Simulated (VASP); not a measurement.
Write the native input for VASP 6.6.1 that does the following.

```yaml
Task: work function
Functional: PW91
Potentials_or_basis: VASP PAW PBE potentials, release 64 (In_d, Sc_sv)
Cutoff: 520 eV
k_mesh: 6 × 6 × 1
Occupations: fermi-dirac, width 0.05 eV
Spin: no spin polarisation
Dipole_correction: yes
Further_INCAR_settings: ALGO = Normal; EDIFF = 1e-07
```

The structure of ScIn lies in POSCAR:

```
ScIn
1.0
    3.1949435800      0.0000000000      0.0000000000
    0.0000000000      3.1949435800      0.0000000000
    0.0000000000      0.0000000000     25.9493383500
In Sc
3 3
Direct
    0.5000000000      0.5000000000      0.2890247103
    0.5000000000      0.5000000000      0.4578049421
    0.5000000000      0.5000000000      0.6265851738
    0.0000000000      0.0000000000      0.3734148262
    0.0000000000      0.0000000000      0.5421950579
    0.0000000000      0.0000000000      0.7109752897
```

The input as run:

INCAR

```
ALGO = Normal ; DIPOL = 0.5 0.5 0.500
EDIFF = 1E-7 ; ENCUT = 520
GGA = 91 ; IDIPOL = 3
ISIF = 2 ; ISMEAR = -1
LASPH = True ; LCHARG = True
LDIPOL = True ; LELF = True
LREAL = False ; LVACPOTAV = True
LVHAR = True ; LWAVE = False
NELM = 80 ; PREC = Accurate
SIGMA = 0.05
```

KPOINTS

```
k-points
0
Gamma
  6 6 1
```

Potentials or basis: VASP PAW PBE potentials, release 64 (In_d, Sc_sv).

The run is started by

```sh
$ cat potpaw_PBE.64/In_d/POTCAR potpaw_PBE.64/Sc_sv/POTCAR > POTCAR
$ mpirun -np 1 vasp_std > vasp.out
```

It gave:

- Largest force: 0.305 eV/Å
- Band gap on the k mesh: none (metal or under the smearing width)
- Work function of the upper face: 3.77 eV
- Work function of the lower face: 4.15 eV

Caveat: the PAW data sets were made with another functional, which shifts forces and pressure a little.

Wall time 4.4 min on 1 thread of Intel(R) Xeon(R) Platinum 8175M CPU @ 2.50GHz (Skylake/Cascade Lake), with other jobs on the host, peak memory 0.36 GiB.
